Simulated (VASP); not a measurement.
# CaNi2 (Fd-3m) in VASP: further runs

Runs on CaNi2. Level: r2SCAN. Tasks: single point.

Program: VASP 6.6.1. These are calculated values, not measurements. Logs are shortened: lines on timing, memory, paths and dates and some standing lists are left out, and cuts for length are marked.

## (1) The cell of the first run

The structure is cubic, space group Fd-3m (No. 227). The conventional cell has a = 6.818 Å, b = 6.818 Å, c = 6.818 Å, α = 90.00°, β = 90.00°, γ = 90.00°. Ca (site symmetry -43m) has 12 Ni at 2.83 Å and 4 Ca at 2.95 Å within 3.7 Å. Ni (site symmetry -3m) has 6 Ni at 2.41 Å and 6 Ca at 2.83 Å within 3.2 Å.

## (2) Single point, r2SCAN (13.21 Å³/atom)

Input file POSCAR:

```
CaNi2
1.0
    0.0000000000      3.4091039027      3.4091039027
    3.4091039027      0.0000000000      3.4091039027
    3.4091039027      3.4091039027      0.0000000000
Ca Ni
2 4
Direct
    0.0000000000      0.0000000000      0.0000000000
    0.2500000000      0.2500000000      0.2500000000
    0.6250000000      0.6250000000      0.6250000000
    0.1250000000      0.6250000000      0.6250000000
    0.6250000000      0.1250000000      0.6250000000
    0.6250000000      0.6250000000      0.1250000000
```

Input file INCAR.step1:

```
ALGO = Normal
EDIFF = 1E-4
ENCUT = 520
GGA = PE
ISMEAR = 0
LASPH = T
LCHARG = F
LREAL = F
LWAVE = T
NBANDS = 39
NELM = 60
PREC = Accurate
SIGMA = 0.1
```

Input file INCAR.step2:

```
ALGO = Normal
EDIFF = 1E-6
ENCUT = 520
ISIF = 2
ISMEAR = 0
ISTART = 1
LASPH = T
LCHARG = T
LELF = T
LMIXTAU = T
LREAL = F
LVHAR = T
LWAVE = F
METAGGA = R2SCAN
NBANDS = 39
NELM = 60
PREC = Accurate
SIGMA = 0.1
```

Input file KPOINTS:

```
k-points
0
Gamma
  10 10 10
```

Potentials or basis: VASP PAW PBE potentials, release 64 (Ca_sv, Ni).

On the command line:

```sh
> cat potpaw_PBE.64/Ca_sv/POTCAR potpaw_PBE.64/Ni/POTCAR > POTCAR
> cp INCAR.step1 INCAR
> mpirun -np 1 vasp_std > vasp.out
> cp INCAR.step2 INCAR
> mpirun -np 1 vasp_std > vasp.out
```

OUTCAR:

```text
EDIFF = 1E-6
   ENCUT = 520
   ISIF = 2
   ISMEAR = 0
   ISTART = 1
   LASPH = T
   LREAL = F
   METAGGA = R2SCAN
   NELM = 60
   PREC = Accurate

 ion  position               nearest neighbor table
   1  0.000  0.000  0.000-   3 2.83   5 2.83   6 2.83   3 2.83   4 2.83   6 2.83   3 2.83   4 2.83
                             5 2.83   4 2.83   5 2.83   6 2.83   2 2.95   2 2.95   2 2.95   2 2.95
   2  0.250  0.250  0.250-   4 2.83   5 2.83   6 2.83   3 2.83   4 2.83   5 2.83   3 2.83   4 2.83
                             6 2.83   3 2.83   5 2.83   6 2.83   1 2.95   1 2.95   1 2.95   1 2.95
   3  0.625  0.625  0.625-   4 2.41   5 2.41   6 2.41   6 2.41   5 2.41   4 2.41   1 2.83   2 2.83
                             1 2.83   2 2.83   1 2.83   2 2.83
   4  0.125  0.625  0.625-   3 2.41   6 2.41   5 2.41   3 2.41   5 2.41   6 2.41   2 2.83   1 2.83
                             1 2.83   2 2.83   2 2.83   1 2.83
   5  0.625  0.125  0.625-   3 2.41   6 2.41   3 2.41   4 2.41   6 2.41   4 2.41   2 2.83   1 2.83
                             2 2.83   2 2.83   1 2.83   1 2.83
   6  0.625  0.625  0.125-   3 2.41   3 2.41   4 2.41   5 2.41   5 2.41   4 2.41   1 2.83   2 2.83
                             1 2.83   2 2.83   1 2.83   2 2.83

  LATTYP: Found a face centered cubic cell.
 ALAT       =     6.8182078054

  Lattice vectors:

 A1 = (   0.0000000000,   3.4091039027,   3.4091039027)
 A2 = (   3.4091039027,   0.0000000000,   3.4091039027)
 A3 = (   3.4091039027,   3.4091039027,   0.0000000000)

Analysis of symmetry for initial positions (statically):
=====================================================================
 Subroutine PRICEL returns:
 Original cell was already a primitive cell.

 Routine SETGRP: Setting up the symmetry group for a
 face centered cubic supercell.

 Subroutine GETGRP returns: Found 48 space group operations
 (whereof 24 operations were pure point group operations)
 out of a pool of 48 trial point group operations.

The static configuration has the point symmetry T_d .
 The point group associated with its full space group is O_h .

Analysis of symmetry for dynamics (positions and initial velocities):
=====================================================================
 Subroutine PRICEL returns:
 Original cell was already a primitive cell.

 Routine SETGRP: Setting up the symmetry group for a
 face centered cubic supercell.

 Subroutine GETGRP returns: Found 48 space group operations
 (whereof 24 operations were pure point group operations)
 out of a pool of 48 trial point group operations.

The dynamic configuration has the point symmetry T_d .
 The point group associated with its full space group is O_h .

 Subroutine INISYM returns: Found 48 space group operations
 (whereof 24 operations are pure point group operations),
 and found     1 'primitive' translations

----------------------------------------------------------------------------------------

                                     Primitive cell

  volume of cell :      79.2411

  direct lattice vectors                    reciprocal lattice vectors
     0.000000000  3.409103903  3.409103903    -0.146666108  0.146666108  0.146666108
     3.409103903  0.000000000  3.409103903     0.146666108 -0.146666108  0.146666108
     3.409103903  3.409103903  0.000000000     0.146666108  0.146666108 -0.146666108

  length of vectors
     4.821200975  4.821200975  4.821200975     0.254033150  0.254033150  0.254033150

  position of ions in fractional coordinates (direct lattice)
     0.000000000  0.000000000  0.000000000
     0.250000000  0.250000000  0.250000000
     0.625000000  0.625000000  0.625000000
     0.125000000  0.625000000  0.625000000
     0.625000000  0.125000000  0.625000000
     0.625000000  0.625000000  0.125000000

  ion indices of the primitive-cell ions
   primitive index   ion index
                 1           1
                 2           2
                 3           3
                 4           4
                 5           5
                 6           6

----------------------------------------------------------------------------------------

 KPOINTS: k-points

Automatic generation of k-mesh.
 Grid dimensions read from file:
 generate k-points for:   10   10   10

 Generating k-lattice:

  Cartesian coordinates                     Fractional coordinates (reciprocal lattice)
    -0.014666611  0.014666611  0.014666611     0.100000000  0.000000000  0.000000000
     0.014666611 -0.014666611  0.014666611     0.000000000  0.100000000  0.000000000
     0.014666611  0.014666611 -0.014666611     0.000000000  0.000000000  0.100000000

  Length of vectors
     0.025403315  0.025403315  0.025403315

  Shift w.r.t. Gamma in fractional coordinates (k-lattice)
     0.000000000  0.000000000  0.000000000

 Subroutine IBZKPT returns following result:
 ===========================================

 Found     47 irreducible k-points:

 Following reciprocal coordinates:
            Coordinates               Weight
  0.000000  0.000000  0.000000      1.000000
  0.100000  0.000000  0.000000      8.000000
  0.200000  0.000000  0.000000      8.000000
  0.300000  0.000000  0.000000      8.000000
  0.400000  0.000000  0.000000      8.000000
  0.500000  0.000000  0.000000      4.000000
[... 16 lines left out ...]
  0.300000  0.300000  0.000000      6.000000
  0.400000  0.300000  0.000000     24.000000
 [... further k-points ...]
   k-points           NKPTS =     47   k-points in BZ     NKDIM =     47   number of bands    NBANDS=     39
   number of dos      NEDOS =    301   number of ions     NIONS =      6
   total plane-waves  NPLWV =  46656
   dimension x,y,z NGX =    36 NGY =   36 NGZ =   36
   dimension x,y,z NGXF=    72 NGYF=   72 NGZF=   72
   ions per type =               2   4
   NGX,Y,Z   is equivalent  to a cutoff of  12.41, 12.41, 12.41 a.u.
   NGXF,Y,Z  is equivalent  to a cutoff of  24.83, 24.83, 24.83 a.u.
 SYSTEM =  unknown system
   PREC   = accura    normal or accurate (medium, high low for compatibility)
   ISTART =      1    job   : 0-new  1-cont  2-samecut
   ICHARG =      0    charge: 1-file 2-atom 10-const
   ISPIN  =      1    spin polarized calculation?
   LNONCOLLINEAR =      F non collinear calculations
   LSORBIT =      F    spin-orbit coupling
   LASPH  =      T    aspherical Exc in radial PAW
   ENCUT  =  520.0 eV  38.22 Ry    6.18 a.u.   8.96  8.96  8.96*2*pi/ulx,y,z
   NELM   =     60;   NELMIN=  2; NELMDL=  0     # of ELM steps
   EDIFF  = 0.1E-05   stopping-criterion for ELM
   LREAL  =      F    real-space projection
   EDIFFG = 0.1E-04   stopping-criterion for IOM
   NSW    =      0    number of steps for IOM
   IBRION =     -1    ionic relax: 0-MD 1-quasi-New 2-CG
   NFREE  =      0    steps in history (QN), initial steepest desc. (CG)
   ISIF   =      2    stress and relaxation
   ISYM   =      2    0-nonsym 1-usesym 2-fastsym
   POTIM  = 0.5000    time-step for ionic-motion
   TEBEG  =    0.0;   TEEND  =   0.0 temperature during run
   PSTRESS=    0.0 pullay stress
   NELECT =      60.0000    total number of electrons
   NUPDOWN=      -1.0000    fix difference up-down
   EMIN   =  10.00;   EMAX   =-10.00  energy-range for DOS
   EFERMI =   0.00;   METHOD = LEGACY
   ISMEAR =     0;   SIGMA  =   0.10  broadening in eV -4-tet -1-fermi 0-gaus
   EFERMI_NEDOS =   21; number of points for ismear=-14 and -15
   IALGO  =     38    algorithm
   IMIX   =      4    mixing-type and parameters
     AMIX     =   0.40;   BMIX     =  1.00
     AMIX_MAG =   1.60;   BMIX_MAG =  1.00
  volume/ion in A,a.u.               =      13.21        89.12
  Fermi-wavevector in a.u.,A,eV,Ry     =   1.492136  2.819728 30.292952  2.226469
  Thomas-Fermi vector in A             =   2.604702
   LORBIT       =      0    0 simple, 1 ext, 2 COOP (PROOUT), +10 PAW based schemes
   METAGGA = R2SCAN    functional components
   LHFCALC =     F    Hartree Fock is set to
   AEXX    =    0.0000 exact exchange contribution
   IVDW    =     0    specifies the selected vdW correction
   LEPSILON=     F    determine dielectric tensor
   LRPA    =     F    only Hartree local field effects (RPA)
 non-spin polarized calculation
 Gauss-broadening in eV      SIGMA  =   0.10
  energy-cutoff  :      520.00
  volume of cell :       79.24
 maximum number of plane-waves:      2162
   NGX = 17   NGY = 17   NGZ = 17

 number of electron      59.9999978 magnetization

 Free energy of the ion-electron system (eV)
  ---------------------------------------------------
  ext. energy  EPLUGINS =         0.00000000
  ---------------------------------------------------
  free energy    TOTEN  =       -62.02971810 eV

  energy without entropy =      -62.00435705  energy(sigma->0) =      -62.01703758

 E-fermi :   7.9803     XC(G=0): -13.0541

 val. band max:        7.9755197946   @ k =  -0.3000   0.4000   0.1000
 cond. band min:       7.9979825666   @ k =  -0.3000   0.1000   0.0000
 fundamental gap:      0.0224627720
 Fermi energy:         7.9803294830

 k-point     1 :       0.0000    0.0000    0.0000
  band No.  band energies     occupation
      1     -33.9864      2.00000
      2     -33.7123      2.00000
      3     -14.4080      2.00000
      4     -14.4080      2.00000
      5     -14.4080      2.00000
      6     -13.9232      2.00000
[... 31 lines left out ...]
     38      11.1628      0.00000
     39      14.9395      0.00000

 k-point     2 :       0.1000    0.0000    0.0000
  band No.  band energies     occupation
      1     -33.9813      2.00000
      2     -33.7173      2.00000
      3     -14.4151      2.00000
      4     -14.4151      2.00000
      5     -14.4103      2.00000
      6     -13.9251      2.00000
[... 31 lines left out ...]
     38      11.5226      0.00000
     39      14.8846      0.00000

 k-point     3 :       0.2000    0.0000    0.0000
  band No.  band energies     occupation
      1     -33.9671      2.00000
      2     -33.7316      2.00000
      3     -14.4325      2.00000
      4     -14.4325      2.00000
      5     -14.4197      2.00000
      6     -13.9260      2.00000
[... 31 lines left out ...]
     38      12.1244      0.00000
     39      14.7460      0.00000

 k-point     4 :       0.3000    0.0000    0.0000
  band No.  band energies     occupation
      1     -33.9466      2.00000
      2     -33.7519      2.00000
      3     -14.4525      2.00000
      4     -14.4525      2.00000
      5     -14.4380      2.00000
      6     -13.9197      2.00000
[... 31 lines left out ...]
     38      12.3783      0.00000
     39      14.5709      0.00000
[... 754 lines left out ...]
     38      12.5902      0.00000
     39      13.9283      0.00000

 k-point    23 :       0.3000    0.3000    0.0000
  band No.  band energies     occupation
      1     -33.9294      2.00000
      2     -33.7691      2.00000
      3     -14.5074      2.00000
      4     -14.5074      2.00000
      5     -14.3101      2.00000
      6     -14.0488      2.00000
[... 31 lines left out ...]
     38      12.8654      0.00000
     39      13.6568      0.00000

 k-point    24 :       0.4000    0.3000    0.0000
  band No.  band energies     occupation
      1     -33.9097      2.00000
      2     -33.7888      2.00000
      3     -14.5320      2.00000
      4     -14.5226      2.00000
      5     -14.2848      2.00000
      6     -14.0761      2.00000
[... 31 lines left out ...]
     38      13.0883      0.00000
     39      13.3018      0.00000

 [... further k-points ...]

------------------------ aborting loop because EDIFF is reached ----------------------------------------

  FORCE on cell =-STRESS in cart. coord.  units (eV):
  Direction    XX          YY          ZZ          XY          YZ          ZX
  --------------------------------------------------------------------------------------
  -------------------------------------------------------------------------------------
  Total        8.8019821      8.8019821      8.8019821      0.0000000     -0.0000000      0.0000000
  in kB      177.9673577    177.9673577    177.9673577      0.0000000     -0.0000000      0.0000000
  external PRESSURE =     177.9673577 kB  Pullay stress =       0.0000000 kB

 VOLUME and BASIS-vectors are now :
 -----------------------------------------------------------------------------
  energy-cutoff  :      520.00
  volume of cell :       79.24
      direct lattice vectors                 reciprocal lattice vectors
     0.000000000  3.409103903  3.409103903    -0.146666108  0.146666108  0.146666108
     3.409103903  0.000000000  3.409103903     0.146666108 -0.146666108  0.146666108
     3.409103903  3.409103903  0.000000000     0.146666108  0.146666108 -0.146666108

 POSITION                                       TOTAL-FORCE (eV/Angst)
 -----------------------------------------------------------------------------------
      0.00000      0.00000      0.00000        -0.000000     -0.000000     -0.000000
      1.70455      1.70455      1.70455         0.000000      0.000000      0.000000
      4.26138      4.26138      4.26138         0.000000      0.000000      0.000000
      4.26138      2.55683      2.55683         0.000000      0.000000      0.000000
      2.55683      4.26138      2.55683         0.000000      0.000000      0.000000
      2.55683      2.55683      4.26138         0.000000      0.000000      0.000000
 -----------------------------------------------------------------------------------
    total drift:                                0.000000      0.000000      0.000000

  FREE ENERGIE OF THE ION-ELECTRON SYSTEM (eV)
  ---------------------------------------------------
  free  energy   TOTEN  =       -62.0297180993 eV

  energy  without entropy=      -62.0043570514  energy(sigma->0) =      -62.01703758
```

Run time: 4.8 min. Hardware: 1 thread of Intel Xeon 6975P-C (Granite Rapids), shared host; peak memory 0.28 GiB.

What came out:

| Item | Value |
| --- | --- |
| Free energy | -62.0297 eV |
| Pressure | 17.8 GPa |
| Band gap on the k mesh | zero (bands 30 and 31 overlap by 0.40 eV) |

Caveat: the cell stands under pressure; the PAW data sets were made with another functional, which shifts forces and pressure a little.

(Continued in part 2 of 3.)

The gap in the log of VASP goes by the Fermi energy; the results here count the filled bands.